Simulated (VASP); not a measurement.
# TaBe2 (Fd-3m) in VASP: a series of runs

Runs on TaBe2. Level: PBEsol. Tasks: single point, relaxation of cell and atoms.

All numbers are computed with VASP 6.6.1; they aren't measurements. Logs are shortened: lines on timing, memory, paths and dates and some standing lists are left out, and cuts for length are marked.

## (1) Starting point

Symmetry: Fd-3m, No. 227, cubic system. The conventional cell has a = 6.473 Å, b = 6.473 Å, c = 6.473 Å, α = 90.00°, β = 90.00°, γ = 90.00°. Ta (site symmetry -43m) is surrounded by 12 Be at 2.68 Å and 4 Ta at 2.80 Å. Be (site symmetry -3m) has 6 Be at 2.29 Å as nearest neighbours.

The cell comes from a database or a generator and needn't be the stable form of this composition.

## (2) Single point, PBEsol

Contents of INCAR:

```
SYSTEM = TaBe2
PREC = Accurate ; ENCUT = 520
EDIFF = 1E-6 ; ISMEAR = 0
SIGMA = 0.05 ; LREAL = .False.
LASPH = .True. ; NELM = 80
ALGO = Normal ; ISIF = 2
LWAVE = .False. ; LCHARG = .True.
GGA = PS ; LELF = .True.
LVHAR = .True. ; NBANDS = 24
```

Contents of KPOINTS:

```
regular mesh
0
Gamma
  5 5 5
  0 0 0
```

Contents of POSCAR:

```
TaBe2
1.0
    0.0000000000      3.2364178579      3.2364178579
    3.2364178579      0.0000000000      3.2364178579
    3.2364178579      3.2364178579      0.0000000000
Ta Be
2 4
Direct
    0.7500000000      0.7500000000      0.7500000000
    0.5000000000      0.5000000000      0.5000000000
    0.1250000000      0.6250000000      0.1250000000
    0.1250000000      0.1250000000      0.6250000000
    0.6250000000      0.1250000000      0.1250000000
    0.1250000000      0.1250000000      0.1250000000
```

Potentials or basis: VASP PAW PBE potentials, release 64 (Ta_pv, Be).

Launch:

```console
$ cat potpaw_PBE.64/Ta_pv/POTCAR potpaw_PBE.64/Be/POTCAR > POTCAR
$ mpirun -np 1 vasp_std > vasp.out
```

OUTCAR:

```text
SYSTEM = TaBe2
   PREC = Accurate
   ENCUT = 520
   EDIFF = 1E-6
   ISMEAR = 0
   LREAL = .False.
   LASPH = .True.
   NELM = 80
   ISIF = 2
   GGA = PS

 ion  position               nearest neighbor table
   1  0.750  0.750  0.750-   3 2.68   4 2.68   5 2.68   3 2.68   5 2.68   6 2.68   4 2.68   5 2.68
                             6 2.68   3 2.68   4 2.68   6 2.68   2 2.80   2 2.80   2 2.80   2 2.80
   2  0.500  0.500  0.500-   3 2.68   4 2.68   6 2.68   4 2.68   5 2.68   6 2.68   3 2.68   5 2.68
                             6 2.68   3 2.68   4 2.68   5 2.68   1 2.80   1 2.80   1 2.80   1 2.80
   3  0.125  0.625  0.125-   6 2.29   4 2.29   4 2.29   5 2.29   6 2.29   5 2.29   1 2.68   1 2.68
                             2 2.68   1 2.68   2 2.68   2 2.68
   4  0.125  0.125  0.625-   6 2.29   3 2.29   5 2.29   6 2.29   3 2.29   5 2.29   1 2.68   2 2.68
                             2 2.68   1 2.68   2 2.68   1 2.68
   5  0.625  0.125  0.125-   6 2.29   4 2.29   3 2.29   3 2.29   4 2.29   6 2.29   1 2.68   2 2.68
                             1 2.68   2 2.68   1 2.68   2 2.68
   6  0.125  0.125  0.125-   3 2.29   4 2.29   5 2.29   4 2.29   3 2.29   5 2.29   2 2.68   1 2.68
                             2 2.68   1 2.68   2 2.68   1 2.68

  LATTYP: Found a face centered cubic cell.
 ALAT       =     6.4728357158

  Lattice vectors:

 A1 = (   0.0000000000,   3.2364178579,   3.2364178579)
 A2 = (   3.2364178579,   0.0000000000,   3.2364178579)
 A3 = (   3.2364178579,   3.2364178579,   0.0000000000)

Analysis of symmetry for initial positions (statically):
=====================================================================
 Subroutine PRICEL returns:
 Original cell was already a primitive cell.

 Routine SETGRP: Setting up the symmetry group for a
 face centered cubic supercell.

 Subroutine GETGRP returns: Found 48 space group operations
 (whereof 24 operations were pure point group operations)
 out of a pool of 48 trial point group operations.

The static configuration has the point symmetry T_d .
 The point group associated with its full space group is O_h .

Analysis of symmetry for dynamics (positions and initial velocities):
=====================================================================
 Subroutine PRICEL returns:
 Original cell was already a primitive cell.

 Routine SETGRP: Setting up the symmetry group for a
 face centered cubic supercell.

 Subroutine GETGRP returns: Found 48 space group operations
 (whereof 24 operations were pure point group operations)
 out of a pool of 48 trial point group operations.

The dynamic configuration has the point symmetry T_d .
 The point group associated with its full space group is O_h .

 Subroutine INISYM returns: Found 48 space group operations
 (whereof 24 operations are pure point group operations),
 and found     1 'primitive' translations

----------------------------------------------------------------------------------------

                                     Primitive cell

  volume of cell :      67.7991

  direct lattice vectors                    reciprocal lattice vectors
     0.000000000  3.236417858  3.236417858    -0.154491794  0.154491794  0.154491794
     3.236417858  0.000000000  3.236417858     0.154491794 -0.154491794  0.154491794
     3.236417858  3.236417858  0.000000000     0.154491794  0.154491794 -0.154491794

  length of vectors
     4.576986028  4.576986028  4.576986028     0.267587636  0.267587636  0.267587636

  position of ions in fractional coordinates (direct lattice)
     0.750000000  0.750000000  0.750000000
     0.500000000  0.500000000  0.500000000
     0.125000000  0.625000000  0.125000000
     0.125000000  0.125000000  0.625000000
     0.625000000  0.125000000  0.125000000
     0.125000000  0.125000000  0.125000000

  ion indices of the primitive-cell ions
   primitive index   ion index
                 1           1
                 2           2
                 3           3
                 4           4
                 5           5
                 6           6

----------------------------------------------------------------------------------------

 KPOINTS: regular mesh

Automatic generation of k-mesh.
 Grid dimensions read from file:
 generate k-points for:    5    5    5

 Generating k-lattice:

  Cartesian coordinates                     Fractional coordinates (reciprocal lattice)
    -0.030898359  0.030898359  0.030898359     0.200000000  0.000000000  0.000000000
     0.030898359 -0.030898359  0.030898359     0.000000000  0.200000000  0.000000000
     0.030898359  0.030898359 -0.030898359     0.000000000  0.000000000  0.200000000

  Length of vectors
     0.053517527  0.053517527  0.053517527

  Shift w.r.t. Gamma in fractional coordinates (k-lattice)
     0.000000000  0.000000000  0.000000000

 Subroutine IBZKPT returns following result:
 ===========================================

 Found     10 irreducible k-points:

 Following reciprocal coordinates:
            Coordinates               Weight
  0.000000  0.000000  0.000000      1.000000
  0.200000  0.000000  0.000000      8.000000
  0.400000  0.000000  0.000000      8.000000
  0.200000  0.200000  0.000000      6.000000
  0.400000  0.200000  0.000000     24.000000
 -0.400000  0.200000  0.000000     24.000000
 -0.200000  0.200000  0.000000     12.000000
  0.400000  0.400000  0.000000      6.000000
 -0.400000  0.400000  0.000000     12.000000
 -0.400000  0.400000  0.200000     24.000000
   k-points           NKPTS =     10   k-points in BZ     NKDIM =     10   number of bands    NBANDS=     24
   number of dos      NEDOS =    301   number of ions     NIONS =      6
   total plane-waves  NPLWV =  46656
   dimension x,y,z NGX =    36 NGY =   36 NGZ =   36
   dimension x,y,z NGXF=    72 NGYF=   72 NGZF=   72
   ions per type =               2   4
   NGX,Y,Z   is equivalent  to a cutoff of  13.08, 13.08, 13.08 a.u.
   NGXF,Y,Z  is equivalent  to a cutoff of  26.15, 26.15, 26.15 a.u.
 SYSTEM =  TaBe2
   PREC   = accura    normal or accurate (medium, high low for compatibility)
   ISTART =      0    job   : 0-new  1-cont  2-samecut
   ICHARG =      2    charge: 1-file 2-atom 10-const
   ISPIN  =      1    spin polarized calculation?
   LNONCOLLINEAR =      F non collinear calculations
   LSORBIT =      F    spin-orbit coupling
   LASPH  =      T    aspherical Exc in radial PAW
   ENCUT  =  520.0 eV  38.22 Ry    6.18 a.u.   8.51  8.51  8.51*2*pi/ulx,y,z
   NELM   =     80;   NELMIN=  2; NELMDL= -5     # of ELM steps
   EDIFF  = 0.1E-05   stopping-criterion for ELM
   LREAL  =      F    real-space projection
   EDIFFG = 0.1E-04   stopping-criterion for IOM
   NSW    =      0    number of steps for IOM
   IBRION =     -1    ionic relax: 0-MD 1-quasi-New 2-CG
   NFREE  =      0    steps in history (QN), initial steepest desc. (CG)
   ISIF   =      2    stress and relaxation
   ISYM   =      2    0-nonsym 1-usesym 2-fastsym
   POTIM  = 0.5000    time-step for ionic-motion
   TEBEG  =    0.0;   TEEND  =   0.0 temperature during run
   PSTRESS=    0.0 pullay stress
   NELECT =      30.0000    total number of electrons
   NUPDOWN=      -1.0000    fix difference up-down
   EMIN   =  10.00;   EMAX   =-10.00  energy-range for DOS
   EFERMI =   0.00;   METHOD = LEGACY
   ISMEAR =     0;   SIGMA  =   0.05  broadening in eV -4-tet -1-fermi 0-gaus
   EFERMI_NEDOS =   21; number of points for ismear=-14 and -15
   IALGO  =     38    algorithm
   IMIX   =      4    mixing-type and parameters
     AMIX     =   0.40;   BMIX     =  1.00
     AMIX_MAG =   1.60;   BMIX_MAG =  1.00
  volume/ion in A,a.u.               =      11.30        76.26
  Fermi-wavevector in a.u.,A,eV,Ry     =   1.247500  2.357434 21.174162  1.556257
  Thomas-Fermi vector in A             =   2.381630
   LORBIT       =      0    0 simple, 1 ext, 2 COOP (PROOUT), +10 PAW based schemes
   GGA     = PS    functional components
   LHFCALC =     F    Hartree Fock is set to
   AEXX    =    0.0000 exact exchange contribution
   IVDW    =     0    specifies the selected vdW correction
   LEPSILON=     F    determine dielectric tensor
   LRPA    =     F    only Hartree local field effects (RPA)
 non-spin polarized calculation
 Gauss-broadening in eV      SIGMA  =   0.05
  energy-cutoff  :      520.00
  volume of cell :       67.80
 maximum number of plane-waves:      1849
 NGX is ok and might be reduce to    36
   NGX = 17   NGY = 17   NGZ = 17

 number of electron      29.9999999 magnetization

 Free energy of the ion-electron system (eV)
  ---------------------------------------------------
  ext. energy  EPLUGINS =         0.00000000
  ---------------------------------------------------
  free energy    TOTEN  =       -42.25880030 eV

  energy without entropy =      -42.25464421  energy(sigma->0) =      -42.25672225

 E-fermi :   5.3915     XC(G=0): -11.7270

 val. band max:        5.3902203516   @ k =   0.2000   0.0000   0.0000
 cond. band min:       5.4324190784   @ k =   0.2000   0.2000   0.0000
 fundamental gap:      0.0421987269
 Fermi energy:         5.3915316009

 k-point     1 :       0.0000    0.0000    0.0000
  band No.  band energies     occupation
      1     -28.1840      2.00000
      2     -28.1840      2.00000
      3     -28.1840      2.00000
      4     -27.6953      2.00000
      5     -27.6953      2.00000
      6     -27.6953      2.00000
[... 16 lines left out ...]
     23      13.8250      0.00000
     24      13.8250      0.00000

 k-point     2 :       0.2000    0.0000    0.0000
  band No.  band energies     occupation
      1     -28.2057      2.00000
      2     -28.2057      2.00000
      3     -28.1847      2.00000
      4     -27.6993      2.00000
      5     -27.6733      2.00000
      6     -27.6733      2.00000
[... 16 lines left out ...]
     23      12.3156      0.00000
     24      12.3156      0.00000
[... 187 lines left out ...]
     23      13.4306      0.00000
     24      13.6083      0.00000

 k-point    10 :      -0.4000    0.4000    0.2000
  band No.  band energies     occupation
      1     -28.3035      2.00000
      2     -28.2827      2.00000
      3     -28.0276      2.00000
      4     -27.8654      2.00000
      5     -27.5958      2.00000
      6     -27.5769      2.00000
[... 16 lines left out ...]
     23      12.8885      0.00000
     24      13.6922      0.00000

------------------------ aborting loop because EDIFF is reached ----------------------------------------

  FORCE on cell =-STRESS in cart. coord.  units (eV):
  Direction    XX          YY          ZZ          XY          YZ          ZX
  --------------------------------------------------------------------------------------
  -------------------------------------------------------------------------------------
  Total        0.1190405      0.1190405      0.1190405      0.0000000      0.0000000     -0.0000000
  in kB        2.8130773      2.8130773      2.8130773      0.0000000      0.0000000     -0.0000000
  external PRESSURE =       2.8130773 kB  Pullay stress =       0.0000000 kB

 VOLUME and BASIS-vectors are now :
 -----------------------------------------------------------------------------
  energy-cutoff  :      520.00
  volume of cell :       67.80
      direct lattice vectors                 reciprocal lattice vectors
     0.000000000  3.236417858  3.236417858    -0.154491794  0.154491794  0.154491794
     3.236417858  0.000000000  3.236417858     0.154491794 -0.154491794  0.154491794
     3.236417858  3.236417858  0.000000000     0.154491794  0.154491794 -0.154491794

 POSITION                                       TOTAL-FORCE (eV/Angst)
 -----------------------------------------------------------------------------------
      4.85463      4.85463      4.85463         0.000000      0.000000      0.000000
      3.23642      3.23642      3.23642        -0.000000     -0.000000     -0.000000
      2.42731      0.80910      2.42731        -0.000000      0.000000      0.000000
      2.42731      2.42731      0.80910        -0.000000     -0.000000      0.000000
      0.80910      2.42731      2.42731        -0.000000      0.000000      0.000000
      0.80910      0.80910      0.80910        -0.000000      0.000000      0.000000
 -----------------------------------------------------------------------------------
    total drift:                                0.000000      0.000000      0.000000

  FREE ENERGIE OF THE ION-ELECTRON SYSTEM (eV)
  ---------------------------------------------------
  free  energy   TOTEN  =       -42.2588002989 eV

  energy  without entropy=      -42.2546442063  energy(sigma->0) =      -42.25672225
```

Run time: 35 s. Hardware: 1 thread of AMD EPYC 7R43 (Zen 3), shared host; peak memory 0.16 GiB.

What came out:

```yaml
Free_energy: -42.2588 eV
Pressure: 0.3 GPa
Band_gap_on_the_k_mesh: none (metal or under the smearing width)
```

Caveat: the PAW data sets were made with another functional, which shifts forces and pressure a little. The run has no spin-orbit coupling, so splittings on Ta are missing.

(Continued in part 2 of 2.)
